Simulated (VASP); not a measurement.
# A point defect in a supercell of Rb2PtF6 (P-3m1), part 2 of 5

Wanted: what a point defect costs in Rb2PtF6 (P-3m1) and how the lattice relaxes round it. The start is a computed cell from the Materials Project.

VASP 6.6.1, plane waves and PAW; the level of theory is named at each step.

So far. Step 2 (The host at zero pressure): The run ended after 7 ionic steps, 0.009 eV below its first step, once forces and stress met EDIFFG = -0.02. The relaxed cell has a = 5.969, c = 4.797 Å (conventional setting).

## 3. The host's dielectric tensor, for the charge correction

Level of this step: PBEsol; plane waves and PAW (Rb_pv, Pt, F) (VASP).

Charged cells interact with their images through the host's screening, so the correction needs its dielectric constant.

INCAR

```
SYSTEM = Rb2PtF6
PREC = Accurate
ENCUT = 400
EDIFF = 1E-08
NELM = 120
ISMEAR = 0
SIGMA = 0.05
LREAL = .FALSE.
ALGO = Normal
GGA = PS
NBANDS = 42
LWAVE = .FALSE.
LCHARG = .FALSE.
KPAR = 4
LEPSILON = .TRUE.
IBRION = 8
NSW = 1
```

POSCAR

```
Rb2PtF6
1.0
    5.9690325322      0.0000000004      0.0000000000
   -2.9845162153      5.1693337234      0.0000000000
    0.0000000000      0.0000000000      4.7973753661
Rb Pt F
2 1 6
Direct
    0.3333333300      0.6666666700      0.7119678405
    0.6666666700      0.3333333300      0.2880321595
    0.0000000000      0.0000000000      0.0000000000
    0.8410923664      0.1589076336      0.7796603107
    0.8410923664      0.6821847328      0.7796603107
    0.3178152672      0.1589076336      0.7796603107
    0.1589076336      0.8410923664      0.2203396893
    0.1589076336      0.3178152672      0.2203396893
    0.6821847328      0.8410923664      0.2203396893
```

KPOINTS

```
Automatic mesh
0
Gamma
5 5 5
0 0 0
```

Potentials, in the order of the species: Rb_pv, Pt and F (PBE family, release 64).

Command:

```bash
$ mpirun -np 4 vasp_std
```

What it wrote:

```text
[banner, memory and clock lines left out]
running    4 mpi-ranks, on    1 nodes
 distrk:  each k-point on    1 cores,    4 groups
 distr:  one band on    1 cores,    1 groups

 POSCAR found type information on POSCAR RbPtF
 POSCAR found :  3 types and       9 ions
 [... a notice as in an earlier step ...]

 LDA part: xc-table for (Slater+PW92), standard interpolation
 POSCAR, INCAR and KPOINTS ok, starting setup
 FFT: planning ... GRIDC
 FFT: planning ... GRID_SOFT
 FFT: planning ... GRID
 WAVECAR not read
 entering main loop
       N       E                     dE             d eps       ncg     rms          rms(c)
DAV:   1     0.470157552697E+03    0.47016E+03   -0.29348E+04  1604   0.120E+03
DAV:   2    -0.138350611723E+02   -0.48399E+03   -0.46904E+03  1964   0.331E+02
DAV:   3    -0.469676130382E+02   -0.33133E+02   -0.32975E+02  1890   0.917E+01
DAV:   4    -0.473017376836E+02   -0.33412E+00   -0.33375E+00  1856   0.977E+00
DAV:   5    -0.473057494813E+02   -0.40118E-02   -0.40106E-02  1990   0.987E-01    0.352E+01
DAV:   6    -0.404957407356E+02    0.68100E+01   -0.26929E+01  1648   0.329E+01    0.199E+01
DAV:   7    -0.401297645572E+02    0.36598E+00   -0.28121E+00  1672   0.114E+01    0.131E+01
DAV:   8    -0.400676696555E+02    0.62095E-01   -0.53572E-01  1852   0.578E+00    0.107E+00
DAV:   9    -0.400532314198E+02    0.14438E-01   -0.60501E-02  1832   0.151E+00    0.500E-01
DAV:  10    -0.400497848135E+02    0.34466E-02   -0.26447E-02  1818   0.113E+00    0.193E-01
DAV:  11    -0.400493763128E+02    0.40850E-03   -0.32805E-03  1830   0.363E-01    0.860E-02
DAV:  12    -0.400494422601E+02   -0.65947E-04   -0.88931E-05  1678   0.631E-02    0.263E-02
DAV:  13    -0.400494352761E+02    0.69840E-05   -0.64460E-05  1886   0.538E-02    0.676E-03
DAV:  14    -0.400494353202E+02   -0.44091E-07   -0.38225E-06  1768   0.116E-02    0.198E-03
DAV:  15    -0.400494354253E+02   -0.10516E-06   -0.30265E-07  1840   0.308E-03    0.170E-03
DAV:  16    -0.400494354011E+02    0.24190E-07   -0.51239E-08  1774   0.134E-03    0.597E-04
DAV:  17    -0.400494354130E+02   -0.11908E-07   -0.32148E-09  1220   0.393E-04    0.140E-04
DAV:  18    -0.400494354191E+02   -0.60518E-08   -0.73634E-10   896   0.181E-04
   1 F= -.40049435E+02 E0= -.40049435E+02  d E =-.404418E-19
 Linear response reoptimize wavefunctions to high precision
DAV:   1    -0.400494354195E+02   -0.38835E-09   -0.16294E-10   898   0.808E-05
DAV:   2    -0.400494354196E+02   -0.11278E-09   -0.32093E-11   888   0.235E-05
DAV:   3    -0.400494354196E+02    0.29104E-10   -0.22114E-11   874   0.111E-05
 Linear response G [H, r] |phi>, progress :
  Direction:   1
       N       E                     dE             d eps       ncg     rms
RMM:   1    -0.278432548549E+03   -0.27843E+03   -0.24029E+02  2983   0.117E+02
RMM:   2    -0.261507492730E+03    0.16925E+02   -0.33733E+01  2588   0.213E+01
RMM:   3    -0.261120277439E+03    0.38722E+00   -0.72873E-01  2751   0.316E+00
RMM:   4    -0.261127610812E+03   -0.73334E-02   -0.16912E-02  2783   0.456E-01
RMM:   5    -0.261127616679E+03   -0.58669E-05   -0.83933E-04  2794   0.947E-02
RMM:   6    -0.261127623800E+03   -0.71209E-05   -0.36025E-05  2834   0.242E-02
RMM:   7    -0.261127623683E+03    0.11648E-06    0.29615E-05  2886   0.835E-03
RMM:   8    -0.261127623682E+03    0.11870E-08   -0.14176E-05  2738   0.405E-03
RMM:   9    -0.261127623697E+03   -0.14593E-07    0.33121E-05  2607   0.271E-03
RMM:  10    -0.261127623638E+03    0.58253E-07    0.21553E-05  2377   0.226E-03
RMM:  11    -0.261127623571E+03    0.67102E-07   -0.31181E-04  2277   0.210E-03
RMM:  12    -0.261127623599E+03   -0.27418E-07    0.49793E-04  2245   0.206E-03
RMM:  13    -0.261127623549E+03    0.49395E-07    0.37317E-04  2228   0.203E-03
RMM:  14    -0.261127623459E+03    0.90376E-07    0.51765E-04  2159   0.202E-03
 Linear response G [H, r] |phi>, progress :
  Direction:   2
       N       E                     dE             d eps       ncg     rms
RMM:   1    -0.278173808559E+03   -0.27817E+03   -0.24050E+02  2980   0.117E+02
RMM:   2    -0.261184181603E+03    0.16990E+02   -0.32682E+01  2592   0.211E+01
RMM:   3    -0.260839981951E+03    0.34420E+00   -0.70877E-01  2749   0.314E+00
RMM:   4    -0.260847780566E+03   -0.77986E-02   -0.17239E-02  2777   0.457E-01
RMM:   5    -0.260847794867E+03   -0.14300E-04   -0.93382E-04  2794   0.955E-02
RMM:   6    -0.260847803272E+03   -0.84056E-05   -0.10375E-04  2851   0.245E-02
RMM:   7    -0.260847805367E+03   -0.20945E-05   -0.55202E-05  2914   0.866E-03
RMM:   8    -0.260847805842E+03   -0.47505E-06   -0.35270E-05  2759   0.437E-03
RMM:   9    -0.260847806001E+03   -0.15885E-06   -0.38454E-05  2613   0.307E-03
RMM:  10    -0.260847805939E+03    0.61583E-07   -0.49594E-05  2385   0.263E-03
RMM:  11    -0.260847805338E+03    0.60100E-06   -0.53415E-06  2287   0.249E-03
RMM:  12    -0.260847806037E+03   -0.69927E-06   -0.10598E-03  2247   0.244E-03
RMM:  13    -0.260847806289E+03   -0.25155E-06   -0.11896E-03  2200   0.241E-03
 Linear response G [H, r] |phi>, progress :
  Direction:   3
       N       E                     dE             d eps       ncg     rms
RMM:   1    -0.273547669657E+03   -0.27355E+03   -0.21302E+02  2930   0.116E+02
RMM:   2    -0.262573327362E+03    0.10974E+02   -0.30248E+01  2572   0.200E+01
RMM:   3    -0.262217720141E+03    0.35561E+00   -0.60142E-01  2728   0.287E+00
RMM:   4    -0.262223561536E+03   -0.58414E-02   -0.12553E-02  2785   0.396E-01
RMM:   5    -0.262223572919E+03   -0.11383E-04   -0.60061E-04  2788   0.791E-02
RMM:   6    -0.262223577020E+03   -0.41005E-05   -0.47750E-05  2811   0.196E-02
RMM:   7    -0.262223576973E+03    0.46545E-07   -0.10660E-05  2830   0.647E-03
RMM:   8    -0.262223577000E+03   -0.26403E-07   -0.40852E-06  2614   0.306E-03
RMM:   9    -0.262223577016E+03   -0.16137E-07   -0.17202E-06  2369   0.204E-03
RMM:  10    -0.262223577013E+03    0.32053E-08    0.45231E-06  2069   0.170E-03
RMM:  11    -0.262223577013E+03    0.86516E-10    0.47682E-06  2015   0.160E-03
RMM:  12    -0.262223577021E+03   -0.82938E-08    0.12871E-05  1979   0.156E-03
RMM:  13    -0.262223577020E+03    0.11980E-08   -0.65488E-06  1932   0.154E-03
RMM:  14    -0.262223577027E+03   -0.76295E-08    0.12001E-05  1840   0.153E-03
 Linear response to external field (no local field effect), progress :
  Direction:   1
       N       E                     dE             d eps       ncg     rms          rms(c)
RMM:   1    -0.823882081280E+00   -0.82388E+00   -0.31849E+00  3164   0.419E+00
RMM:   2    -0.830247343898E+00   -0.63653E-02   -0.28524E-02  2659   0.641E-01
RMM:   3    -0.830447890454E+00   -0.20055E-03   -0.73557E-04  2757   0.914E-02
[...]
RMM:   2    -0.567943389012E-01   -0.59499E-03   -0.21035E-03  2486   0.133E-01    0.273E-02
RMM:   3    -0.568043553247E-01   -0.10016E-04   -0.57286E-05  2749   0.250E-02    0.133E-02
RMM:   4    -0.568209457922E-01   -0.16590E-04   -0.69662E-06  2786   0.103E-02    0.616E-03
RMM:   5    -0.568300361259E-01   -0.90903E-05   -0.93588E-07  2783   0.372E-03    0.244E-03
RMM:   6    -0.568336524410E-01   -0.36163E-05   -0.11665E-07  2791   0.149E-03    0.406E-04
RMM:   7    -0.568338902918E-01   -0.23785E-06   -0.11036E-08  2805   0.302E-04    0.204E-04
RMM:   8    -0.568341433658E-01   -0.25307E-06   -0.42338E-09  2800   0.160E-04    0.554E-05
RMM:   9    -0.568342964346E-01   -0.15307E-06   -0.21500E-09  2700   0.626E-05    0.216E-05
RMM:  10    -0.568343533618E-01   -0.56927E-07   -0.19398E-09  2803   0.358E-05    0.639E-06
RMM:  11    -0.568343716531E-01   -0.18291E-07   -0.20395E-09  2760   0.211E-05    0.187E-06
RMM:  12    -0.568343747293E-01   -0.30762E-08   -0.24104E-09  2475   0.154E-05    0.583E-07
 first order change of Fermi-energy   0.49756E+00
 force on displaced ion       1 direction 3 :  -0.000   0.000  -1.334
 Born effective charge ion    1 direction 3 :   0.000  -0.000   1.253
 Linear response progress:
  Degree of freedom:   3/  6
       N       E                     dE             d eps       ncg     rms          rms(c)
RMM:   1    -0.264758767377E+00   -0.26476E+00   -0.17589E-01  7929   0.215E+00
RMM:   2    -0.246802650827E+00    0.17956E-01   -0.28311E-02  5075   0.577E-01    0.416E-01
RMM:   3    -0.244168415230E+00    0.26342E-02   -0.40731E-03  5513   0.232E-01    0.257E-01
RMM:   4    -0.243707596315E+00    0.46082E-03   -0.18368E-03  5665   0.184E-01    0.119E-01
RMM:   5    -0.244076628804E+00   -0.36903E-03   -0.28749E-04  5693   0.614E-02    0.413E-02
RMM:   6    -0.244256462984E+00   -0.17983E-03   -0.10047E-04  5501   0.346E-02    0.637E-03
RMM:   7    -0.244247526990E+00    0.89360E-05   -0.71195E-05  5686   0.101E-02    0.236E-03
RMM:   8    -0.244243120778E+00    0.44062E-05    0.66943E-06  5623   0.371E-03    0.883E-04
RMM:   9    -0.244244786608E+00   -0.16658E-05   -0.45585E-06  5577   0.116E-03    0.263E-04
RMM:  10    -0.244244589058E+00    0.19755E-06   -0.80504E-07  5590   0.439E-04    0.690E-05
RMM:  11    -0.244244876614E+00   -0.28756E-06   -0.71685E-07  5768   0.989E-05    0.420E-05
RMM:  12    -0.244245047717E+00   -0.17110E-06   -0.11813E-07  5747   0.654E-05    0.514E-06
RMM:  13    -0.244245090030E+00   -0.42313E-07   -0.14681E-07  5973   0.279E-05    0.310E-06
RMM:  14    -0.244245090444E+00   -0.41422E-09   -0.11681E-07  6002   0.205E-05    0.202E-06
RMM:  15    -0.244245085300E+00    0.51436E-08   -0.13803E-07  5972   0.190E-05    0.421E-07
RMM:  16    -0.244245083294E+00    0.20064E-08   -0.15376E-07  5499   0.183E-05    0.269E-07
RMM:  17    -0.244245083288E+00    0.55656E-11   -0.17065E-07  4513   0.179E-05    0.136E-07
RMM:  18    -0.244245082576E+00    0.71256E-09   -0.16807E-07  4562   0.179E-05    0.297E-08
 first order change of Fermi-energy   0.61257E-06
 force on displaced ion       3 direction 1 : -54.924  -0.000  -0.000
 Born effective charge ion    3 direction 1 :   2.713   0.000   0.000
 Linear response progress:
  Degree of freedom:   4/  6
       N       E                     dE             d eps       ncg     rms          rms(c)
RMM:   1    -0.264725095922E+00   -0.26473E+00   -0.20093E-01  3890   0.212E+00
RMM:   2    -0.246904028299E+00    0.17821E-01   -0.22812E-02  2486   0.531E-01    0.410E-01
RMM:   3    -0.244411512288E+00    0.24925E-02   -0.36194E-03  2592   0.221E-01    0.247E-01
RMM:   4    -0.244070688455E+00    0.34082E-03   -0.19053E-03  2696   0.183E-01    0.109E-01
RMM:   5    -0.244429660722E+00   -0.35897E-03   -0.22448E-04  2679   0.559E-02    0.428E-02
RMM:   6    -0.244595968527E+00   -0.16631E-03   -0.79115E-05  2668   0.333E-02    0.667E-03
RMM:   7    -0.244586591418E+00    0.93771E-05   -0.53996E-06  2755   0.925E-03    0.229E-03
RMM:   8    -0.244575980471E+00    0.10611E-04   -0.48178E-07  2738   0.334E-03    0.949E-04
RMM:   9    -0.244576968939E+00   -0.98847E-06   -0.15861E-07  2725   0.127E-03    0.270E-04
RMM:  10    -0.244577218479E+00   -0.24954E-06   -0.36547E-08  2656   0.467E-04    0.640E-05
RMM:  11    -0.244577548218E+00   -0.32974E-06   -0.82533E-08  2797   0.723E-05    0.428E-05
RMM:  12    -0.244577678928E+00   -0.13071E-06   -0.55467E-08  2793   0.554E-05    0.452E-06
RMM:  13    -0.244577689276E+00   -0.10348E-07   -0.22459E-07  2855   0.217E-05    0.494E-06
RMM:  14    -0.244577674321E+00    0.14955E-07   -0.33318E-08  2630   0.158E-05    0.207E-06
RMM:  15    -0.244577666926E+00    0.73954E-08   -0.15035E-08  2527   0.146E-05    0.232E-07
 first order change of Fermi-energy   0.18633E-03
 force on displaced ion       3 direction 3 :   0.000   0.000 -47.469
 Born effective charge ion    3 direction 3 :   0.000   0.000   2.329
 Linear response progress:
  Degree of freedom:   5/  6
       N       E                     dE             d eps       ncg     rms          rms(c)
RMM:   1    -0.536061593613E+00   -0.53606E+00    0.68162E-01 10041   0.327E+00
RMM:   2    -0.533525882923E+00    0.25357E-02   -0.80576E-03  8119   0.418E-01    0.456E-01
RMM:   3    -0.534294573610E+00   -0.76869E-03   -0.92101E-04  8977   0.134E-01    0.254E-01
RMM:   4    -0.535380381326E+00   -0.10858E-02   -0.19992E-04  8123   0.717E-02    0.507E-02
RMM:   5    -0.535569599768E+00   -0.18922E-03   -0.18837E-05  9215   0.205E-02    0.117E-02
RMM:   6    -0.535533074246E+00    0.36526E-04   -0.20817E-06  9241   0.763E-03    0.377E-03
RMM:   7    -0.535501458874E+00    0.31615E-04    0.42778E-07  9170   0.252E-03    0.160E-03
RMM:   8    -0.535484407502E+00    0.17051E-04   -0.46096E-08  9208   0.150E-03    0.410E-04
RMM:   9    -0.535484481507E+00   -0.74005E-07   -0.11303E-06  9267   0.629E-04    0.201E-04
RMM:  10    -0.535485225515E+00   -0.74401E-06   -0.12613E-07  9169   0.305E-04    0.561E-05
RMM:  11    -0.535485163354E+00    0.62161E-07   -0.32673E-07  9219   0.944E-05    0.244E-05
RMM:  12    -0.535485213652E+00   -0.50298E-07   -0.56552E-08  9417   0.650E-05    0.814E-06
RMM:  13    -0.535485224102E+00   -0.10450E-07   -0.48169E-08  9668   0.481E-05    0.300E-06
RMM:  14    -0.535485217778E+00    0.63238E-08   -0.20009E-08  9335   0.439E-05    0.127E-06
 first order change of Fermi-energy   0.55532E-01
 force on displaced ion       4 direction 1 : -11.841   5.189  -7.097
 Born effective charge ion    4 direction 1 :  -1.070   0.310  -0.419
 Linear response progress:
  Degree of freedom:   6/  6
       N       E                     dE             d eps       ncg     rms          rms(c)
RMM:   1    -0.536015350642E+00   -0.53602E+00    0.63884E-01  6060   0.323E+00
RMM:   2    -0.533640017360E+00    0.23753E-02   -0.74905E-03  4912   0.393E-01    0.350E-01
RMM:   3    -0.534479315654E+00   -0.83930E-03   -0.61183E-04  5532   0.113E-01    0.196E-01
RMM:   4    -0.535668129717E+00   -0.11888E-02   -0.15467E-04  5307   0.633E-02    0.356E-02
RMM:   5    -0.535871020767E+00   -0.20289E-03   -0.10946E-05  5684   0.156E-02    0.905E-03
RMM:   6    -0.535859430923E+00    0.11590E-04   -0.14918E-06  5707   0.569E-03    0.319E-03
RMM:   7    -0.535836910681E+00    0.22520E-04    0.91515E-07  5678   0.206E-03    0.123E-03
RMM:   8    -0.535826464339E+00    0.10446E-04   -0.57992E-08  5676   0.108E-03    0.329E-04
RMM:   9    -0.535826199692E+00    0.26465E-06    0.27469E-07  5528   0.380E-04    0.129E-04
RMM:  10    -0.535826624171E+00   -0.42448E-06   -0.29205E-08  5577   0.242E-04    0.445E-05
RMM:  11    -0.535826545244E+00    0.78927E-07    0.35327E-09  5790   0.955E-05    0.175E-05
RMM:  12    -0.535826628165E+00   -0.82921E-07   -0.29724E-08  5868   0.587E-05    0.418E-06
RMM:  13    -0.535826640152E+00   -0.11987E-07   -0.48315E-08  5846   0.460E-05    0.164E-06
RMM:  14    -0.535826637526E+00    0.26255E-08   -0.80262E-09  5379   0.434E-05    0.539E-07
 first order change of Fermi-energy   0.22613E+00
 force on displaced ion       4 direction 3 :  -7.098   4.098  -8.254
 Born effective charge ion    4 direction 3 :  -0.434   0.250  -0.793
 Born effective charges drift removed
 Linear response finished
```

Run time: 5.3 min. Hardware: 4 MPI ranks of Intel Xeon 6975P-C (Granite Rapids), shared host; peak memory 3.3 GiB.

(Continued in part 3 of 5.)

[Lines on the potential files, build, host, timing and source positions are cut from VASP's logs without a mark.]

[Logs are printed without paths, hosts, clocks, repeated set-up lines and the standing remarks that a program may print on its own settings, such as how far it seeks lower states.]

[Hosts, paths, dates, database ids (printed as entryN), source tags and the programs' standing remarks are cut or masked in the printed files.]

[In band tables of VASP the shares of atoms and orbitals are scaled to a sum of 1 inside the atoms' spheres.]

[Runs that stopped without an error message from VASP are left out.]
